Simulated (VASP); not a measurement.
# Bi (P-3m1) in VASP: a series of runs

Bi is run at these levels: PBEsol; tasks: single point, relaxation of cell and atoms.

All numbers are computed with VASP 6.6.1; they aren't measurements. Logs are shortened: lines on timing, memory, paths and dates and some standing lists are left out, and cuts for length are marked.

## 1. The cell of the first run

It takes space group P-3m1 (No. 164, trigonal). The conventional cell has a = 4.283 Å, b = 4.283 Å, c = 4.477 Å, α = 90.00°, β = 90.00°, γ = 120.00°. Within 4.0 Å of Bi (site symmetry 3m) lie 6 Bi at 3.05 to 3.65 Å.

## 2. Single point, PBEsol

INCAR reads:

```
SYSTEM = Bi
  PREC = Accurate
  ENCUT = 520
  EDIFF = 1E-6
  ISMEAR = 1
  SIGMA = 0.2
  LREAL = .False.
  LASPH = .True.
  NELM = 100
  ALGO = Fast
  ISIF = 2
  LWAVE = .False.
  LCHARG = .False.
  GGA = PS
  NBANDS = 22
```

KPOINTS reads:

```
regular mesh
0
Gamma
  12 12 12
  0 0 0
```

POSCAR reads:

```
Bi
1.0
    4.2834303160      0.0000000000      0.0000000000
   -2.1417151580      3.7095594690      0.0000000000
    0.0000000000      0.0000000000      4.4765853175
Bi
2
Direct
    0.3333333333      0.6666666667      0.2000705840
    0.6666666667      0.3333333333      0.7999294160
```

Potentials or basis: VASP PAW PBE potentials, release 64 (Bi_d).

Started as:

```console
$ cat potpaw_PBE.64/Bi_d/POTCAR > POTCAR
$ mpirun -np 1 vasp_std > vasp.out
```

OUTCAR:

```text
SYSTEM = Bi
   PREC = Accurate
   ENCUT = 520
   EDIFF = 1E-6
   ISMEAR = 1
   LREAL = .False.
   LASPH = .True.
   NELM = 100
   ISIF = 2
   GGA = PS

 ion  position               nearest neighbor table
   1  0.333  0.667  0.200-   2 3.05   2 3.05   2 3.05   2 3.65   2 3.65   2 3.65
   2  0.667  0.333  0.800-   1 3.05   1 3.05   1 3.05   1 3.65   1 3.65   1 3.65

  LATTYP: Found a hexagonal cell.
 ALAT       =     4.2834303160
 C/A-ratio  =     1.0450935319

  Lattice vectors:

 A1 = (   4.2834303160,   0.0000000000,   0.0000000000)
 A2 = (  -2.1417151580,   3.7095594690,   0.0000000000)
 A3 = (   0.0000000000,   0.0000000000,   4.4765853175)

Analysis of symmetry for initial positions (statically):
=====================================================================
 Subroutine PRICEL returns:
 Original cell was already a primitive cell.

 Routine SETGRP: Setting up the symmetry group for a
 hexagonal supercell.

 Subroutine GETGRP returns: Found 12 space group operations
 (whereof 12 operations were pure point group operations)
 out of a pool of 24 trial point group operations.

The static configuration has the point symmetry D_3d.

Analysis of symmetry for dynamics (positions and initial velocities):
=====================================================================
 Subroutine PRICEL returns:
 Original cell was already a primitive cell.

 Routine SETGRP: Setting up the symmetry group for a
 hexagonal supercell.

 Subroutine GETGRP returns: Found 12 space group operations
 (whereof 12 operations were pure point group operations)
 out of a pool of 24 trial point group operations.

The dynamic configuration has the point symmetry D_3d.

 Subroutine INISYM returns: Found 12 space group operations
 (whereof 12 operations are pure point group operations),
 and found     1 'primitive' translations

----------------------------------------------------------------------------------------

                                     Primitive cell

  volume of cell :      71.1313

  direct lattice vectors                    reciprocal lattice vectors
     4.283430316  0.000000000  0.000000000     0.233457749  0.134786894  0.000000000
    -2.141715158  3.709559469  0.000000000     0.000000000  0.269573789  0.000000000
     0.000000000  0.000000000  4.476585317     0.000000000  0.000000000  0.223384551

  length of vectors
     4.283430316  4.283430316  4.476585317     0.269573789  0.269573789  0.223384551

  position of ions in fractional coordinates (direct lattice)
     0.333333333  0.666666667  0.200070584
     0.666666667  0.333333333  0.799929416

  ion indices of the primitive-cell ions
   primitive index   ion index
                 1           1
                 2           2

----------------------------------------------------------------------------------------

 KPOINTS: regular mesh

Automatic generation of k-mesh.
 Grid dimensions read from file:
 generate k-points for:   12   12   12

 Generating k-lattice:

  Cartesian coordinates                     Fractional coordinates (reciprocal lattice)
     0.019454812  0.011232241  0.000000000     0.083333333 -0.000000000  0.000000000
     0.000000000  0.022464482  0.000000000     0.000000000  0.083333333  0.000000000
     0.000000000  0.000000000  0.018615379     0.000000000  0.000000000  0.083333333

  Length of vectors
     0.022464482  0.022464482  0.018615379

  Shift w.r.t. Gamma in fractional coordinates (k-lattice)
     0.000000000  0.000000000  0.000000000

 Subroutine IBZKPT returns following result:
 ===========================================

 Found    193 irreducible k-points:

 Following reciprocal coordinates:
            Coordinates               Weight
  0.000000  0.000000  0.000000      1.000000
  0.083333  0.000000  0.000000      6.000000
  0.166667  0.000000  0.000000      6.000000
  0.250000  0.000000  0.000000      6.000000
  0.333333  0.000000  0.000000      6.000000
  0.416667  0.000000  0.000000      6.000000
[... 16 lines left out ...]
  0.166667  0.000000  0.083333      6.000000
  0.000000  0.166667  0.083333      6.000000
 [... further k-points ...]
   k-points           NKPTS =    193   k-points in BZ     NKDIM =    193   number of bands    NBANDS=     22
   number of dos      NEDOS =    301   number of ions     NIONS =      2
   total plane-waves  NPLWV =  36864
   dimension x,y,z NGX =    32 NGY =   32 NGZ =   36
   dimension x,y,z NGXF=    64 NGYF=   64 NGZF=   72
   ions per type =               2
   NGX,Y,Z   is equivalent  to a cutoff of  12.42, 12.42, 13.37 a.u.
   NGXF,Y,Z  is equivalent  to a cutoff of  24.84, 24.84, 26.74 a.u.
 SYSTEM =  Bi
   PREC   = accura    normal or accurate (medium, high low for compatibility)
   ISTART =      0    job   : 0-new  1-cont  2-samecut
   ICHARG =      2    charge: 1-file 2-atom 10-const
   ISPIN  =      1    spin polarized calculation?
   LNONCOLLINEAR =      F non collinear calculations
   LSORBIT =      F    spin-orbit coupling
   LASPH  =      T    aspherical Exc in radial PAW
   ENCUT  =  520.0 eV  38.22 Ry    6.18 a.u.   7.96  7.96  8.32*2*pi/ulx,y,z
   NELM   =    100;   NELMIN=  2; NELMDL= -5     # of ELM steps
   EDIFF  = 0.1E-05   stopping-criterion for ELM
   LREAL  =      F    real-space projection
   EDIFFG = 0.1E-04   stopping-criterion for IOM
   NSW    =      0    number of steps for IOM
   IBRION =     -1    ionic relax: 0-MD 1-quasi-New 2-CG
   NFREE  =      0    steps in history (QN), initial steepest desc. (CG)
   ISIF   =      2    stress and relaxation
   ISYM   =      2    0-nonsym 1-usesym 2-fastsym
   POTIM  = 0.5000    time-step for ionic-motion
   TEBEG  =    0.0;   TEEND  =   0.0 temperature during run
   PSTRESS=    0.0 pullay stress
   NELECT =      30.0000    total number of electrons
   NUPDOWN=      -1.0000    fix difference up-down
   EMIN   =  10.00;   EMAX   =-10.00  energy-range for DOS
   EFERMI =   0.00;   METHOD = LEGACY
   ISMEAR =     1;   SIGMA  =   0.20  broadening in eV -4-tet -1-fermi 0-gaus
   EFERMI_NEDOS =   21; number of points for ismear=-14 and -15
   IALGO  =     68    algorithm
   IMIX   =      4    mixing-type and parameters
     AMIX     =   0.40;   BMIX     =  1.00
     AMIX_MAG =   1.60;   BMIX_MAG =  1.00
  volume/ion in A,a.u.               =      35.57       240.01
  Fermi-wavevector in a.u.,A,eV,Ry     =   1.227708  2.320031 20.507598  1.507266
  Thomas-Fermi vector in A             =   2.362661
   LORBIT       =      0    0 simple, 1 ext, 2 COOP (PROOUT), +10 PAW based schemes
   GGA     = PS    functional components
   LHFCALC =     F    Hartree Fock is set to
   AEXX    =    0.0000 exact exchange contribution
   IVDW    =     0    specifies the selected vdW correction
   LEPSILON=     F    determine dielectric tensor
   LRPA    =     F    only Hartree local field effects (RPA)
 non-spin polarized calculation
 RMM-DIIS sequential band-by-band and
 Methfessel and Paxton  Order N= 1 SIGMA  =   0.20
  energy-cutoff  :      520.00
  volume of cell :       71.13
 maximum number of plane-waves:      1944
   NGX = 15   NGY = 15   NGZ = 17

 number of electron      30.0000005 magnetization

 Free energy of the ion-electron system (eV)
  ---------------------------------------------------
  ext. energy  EPLUGINS =         0.00000000
  ---------------------------------------------------
  free energy    TOTEN  =        -8.45189424 eV

  energy without entropy =       -8.45247984  energy(sigma->0) =       -8.45208944

 E-fermi :   6.1540     XC(G=0):  -9.6317

 val. band max:        6.1389169611   @ k =   0.4167   0.1667   0.5000
 cond. band min:       6.1802433177   @ k =   0.2500   0.2500   0.4167
 fundamental gap:      0.0413263566
 Fermi energy:         6.1539873973

 k-point     1 :       0.0000    0.0000    0.0000
  band No.  band energies     occupation
      1     -16.7106      2.00000
      2     -16.7106      2.00000
      3     -16.5980      2.00000
      4     -16.5629      2.00000
      5     -16.5629      2.00000
      6     -16.4402      2.00000
[... 14 lines left out ...]
     21      14.9381      0.00000
     22      14.9389      0.00000

 k-point     2 :       0.0833    0.0000    0.0000
  band No.  band energies     occupation
      1     -16.7105      2.00000
      2     -16.7055      2.00000
      3     -16.5966      2.00000
      4     -16.5648      2.00000
      5     -16.5603      2.00000
      6     -16.4413      2.00000
[... 14 lines left out ...]
     21      14.1168      0.00000
     22      14.8209      0.00000

 k-point     3 :       0.1667    0.0000    0.0000
  band No.  band energies     occupation
      1     -16.7105      2.00000
      2     -16.6905      2.00000
      3     -16.5962      2.00000
      4     -16.5651      2.00000
      5     -16.5529      2.00000
      6     -16.4441      2.00000
[... 14 lines left out ...]
     21      13.7350      0.00000
     22      14.6578      0.00000

 k-point     4 :       0.2500    0.0000    0.0000
  band No.  band energies     occupation
      1     -16.7104      2.00000
      2     -16.6669      2.00000
      3     -16.6025      2.00000
      4     -16.5554      2.00000
      5     -16.5418      2.00000
      6     -16.4488      2.00000
[... 14 lines left out ...]
     21      14.7350      0.00000
     22      14.7859      0.00000

 k-point     5 :       0.3333    0.0000    0.0000
  band No.  band energies     occupation
      1     -16.7105      2.00000
      2     -16.6375      2.00000
      3     -16.6113      2.00000
      4     -16.5386      2.00000
      5     -16.5293      2.00000
      6     -16.4547      2.00000
[... 417 lines left out ...]
 k-point    22 :       0.0000    0.0833    0.0833
  band No.  band energies     occupation
      1     -16.7125      2.00000
      2     -16.7046      2.00000
      3     -16.5956      2.00000
      4     -16.5692      2.00000
      5     -16.5598      2.00000
      6     -16.4416      2.00000
[... 14 lines left out ...]
     21      14.3281      0.00000
     22      14.4312      0.00000

 k-point    23 :       0.1667    0.0000    0.0833
  band No.  band energies     occupation
      1     -16.7082      2.00000
      2     -16.6939      2.00000
      3     -16.5912      2.00000
      4     -16.5655      2.00000
      5     -16.5612      2.00000
      6     -16.4371      2.00000
[... 14 lines left out ...]
     21      14.0007      0.00000
     22      14.4054      0.00000

 k-point    24 :       0.0000    0.1667    0.0833
  band No.  band energies     occupation
      1     -16.7131      2.00000
      2     -16.6881      2.00000
      3     -16.5990      2.00000
      4     -16.5654      2.00000
      5     -16.5488      2.00000
      6     -16.4481      2.00000
[... 14 lines left out ...]
     21      14.0443      0.00000
     22      14.2704      0.00000

 [... further k-points ...]
[... 5 lines left out ...]
  --------------------------------------------------------------------------------------
  -------------------------------------------------------------------------------------
  Total       -0.0342672     -0.0342672     -0.0304261     -0.0000000      0.0000000     -0.0000000
  in kB       -0.7718421     -0.7718421     -0.6853232     -0.0000000      0.0000000     -0.0000000
  external PRESSURE =      -0.7430025 kB  Pullay stress =       0.0000000 kB

 VOLUME and BASIS-vectors are now :
 -----------------------------------------------------------------------------
  energy-cutoff  :      520.00
  volume of cell :       71.13
      direct lattice vectors                 reciprocal lattice vectors
     4.283430316  0.000000000  0.000000000     0.233457749  0.134786894  0.000000000
    -2.141715158  3.709559469  0.000000000     0.000000000  0.269573789  0.000000000
     0.000000000  0.000000000  4.476585317     0.000000000  0.000000000  0.223384551

 POSITION                                       TOTAL-FORCE (eV/Angst)
 -----------------------------------------------------------------------------------
     -0.00000      2.47304      0.89563         0.000000      0.000000      0.002751
      2.14172      1.23652      3.58095        -0.000000     -0.000000     -0.002751
 -----------------------------------------------------------------------------------
    total drift:                               -0.000000      0.000000      0.000000

  FREE ENERGIE OF THE ION-ELECTRON SYSTEM (eV)
  ---------------------------------------------------
  free  energy   TOTEN  =        -8.4518942447 eV

  energy  without entropy=       -8.4524798400  energy(sigma->0) =       -8.45208944
```

It took 3.1 min on 1 thread of AMD EPYC 9R45 (Zen 5), shared host; peak memory 0.32 GiB.

What came out:

```yaml
Free_energy: -8.4519 eV
Pressure: -0.1 GPa
Band_gap_on_the_k_mesh: zero (band 15 reaches 6.59 eV, above the bottom of band 16 at 5.41 eV)
```

Forces on the atoms (eV/Å):
```
Bi   0.000  0.000  0.003
Bi   0.000  0.000 -0.003
```

Caveat: the PAW data sets were made with another functional, which shifts forces and pressure a little; spin-orbit coupling is left out, which moves the levels of the heavy elements.

## 3. Relaxation of cell and atoms, PBEsol

This run uses another cell than the first one, of 33.30 Å³/atom, 0.936 times its volume.

INCAR reads:

```
SYSTEM = Bi
  PREC = Accurate
  ENCUT = 600
  EDIFF = 1E-6
  ISMEAR = 1
  SIGMA = 0.2
  LREAL = .FALSE.
  LASPH = .TRUE.
  NELM = 80
  ALGO = Fast
  ISIF = 3
  LWAVE = .FALSE.
  LCHARG = .FALSE.
  GGA = PS
  IBRION = 2
  NSW = 100
  EDIFFG = -0.002
```

KPOINTS reads:

```
regular mesh
0
G
  12 12 12
  0 0 0
```

POSCAR reads:

```
Bi
1.0
    4.2728112922      0.0000000000      0.0000000000
   -2.1364056461      3.7003631246      0.0000000000
    0.0000000000      0.0000000000      4.2121735589
Bi
2
Direct
    0.3333333333      0.6666666667      0.2167630030
    0.6666666667      0.3333333333      0.7832369970
```

Potentials or basis: VASP PAW PBE potentials, release 64 (Bi_d).

Started as:

```console
$ cat potpaw_PBE.64/Bi_d/POTCAR > POTCAR
$ mpirun -np 1 vasp_std > vasp.out
```

Wall time 39 min (1 thread of AMD EPYC 9R45 (Zen 5), shared host); peak memory 0.36 GiB.

Results (log left out):

```
Free energy                            : -8.4512 eV
Relaxed volume                         : 35.50 Å³/atom
Relaxed cell                           : a = 4.281 Å, b = 4.281 Å, c = 4.474 Å, α = 90.00°, β = 90.00°, γ = 120.00°
Space group after relaxing (to 0.05 Å) : P-3m1 (No. 164)
Energy gained by relaxing              : 14.9 meV/atom
Ionic steps                            : 21
Pressure after relaxing                : 0.0 GPa
Band gap on the k mesh                 : zero (band 15 reaches 6.61 eV, above the bottom of band 16 at 5.42 eV)
```

Step by step:
```
step  energy change (eV)  largest force (eV/Å)  pressure (GPa)  volume (Å³)
   1              0.0000                0.1184            1.85        66.60
   2             -0.0093                0.2283           -1.25        70.36
   3             -0.0159                0.0941           -0.15        68.84
   4             -0.0184                0.0969           -0.08        68.75
   5             -0.0215                0.0980            0.04        68.58
   6             -0.0207                0.0709            0.40        68.19
   7             -0.0225                0.0986            0.19        68.44
   8             -0.0247                0.1004            0.04        69.00
   9             -0.0280                0.0903           -0.23        70.70
  10             -0.0294                0.0108            0.12        70.62
  11             -0.0294                0.0029            0.10        70.62
  12             -0.0296                0.0032            0.08        70.82
  13             -0.0296                0.0106           -0.15        71.28
  14             -0.0297                0.0119           -0.05        71.05
  15             -0.0297                0.0133           -0.01        70.99
  16             -0.0297                0.0034           -0.01        71.02
  17             -0.0297                0.0056           -0.01        71.02
  18             -0.0297                0.0013           -0.01        71.02
  19             -0.0297                0.0012           -0.01        71.02
  20             -0.0297                0.0040           -0.03        71.00
  21             -0.0297                0.0018            0.00        71.00
```

Final structure:
```xyz
2
Lattice="4.2807 0.0000 0.0000 -2.1404 3.7072 0.0000 0.0000 0.0000 4.4739" Properties=species:S:1:pos:R:3 pbc="T T T"
Bi    0.0000    2.4715    0.8969
Bi    2.1404    1.2357    3.5770
```

Levels at points of the mesh, in eV from the Fermi level:
```tsv
k point	band 12	band 13	band 14	band 15	band 16	band 17	band 18	band 19
(0.00, 0.00, 0.00)	-7.93	-2.49	-0.67	-0.67	2.37	2.37	2.59	5.02
(0.50, 0.00, 0.00)	-10.02	-2.68	-2.28	-0.91	1.12	1.13	3.97	4.30
(0.00, 0.00, 0.50)	-10.02	-0.27	0.21	0.21	0.91	1.82	1.82	6.52
(0.50, 0.00, 0.50)	-10.00	-4.50	-3.61	-1.11	1.34	1.51	2.79	8.55
```

Caveat: the PAW data sets were made with another functional, which shifts forces and pressure a little; spin-orbit coupling is left out, which moves the levels of the heavy elements. Zero-point motion and thermal expansion aren't in these numbers.
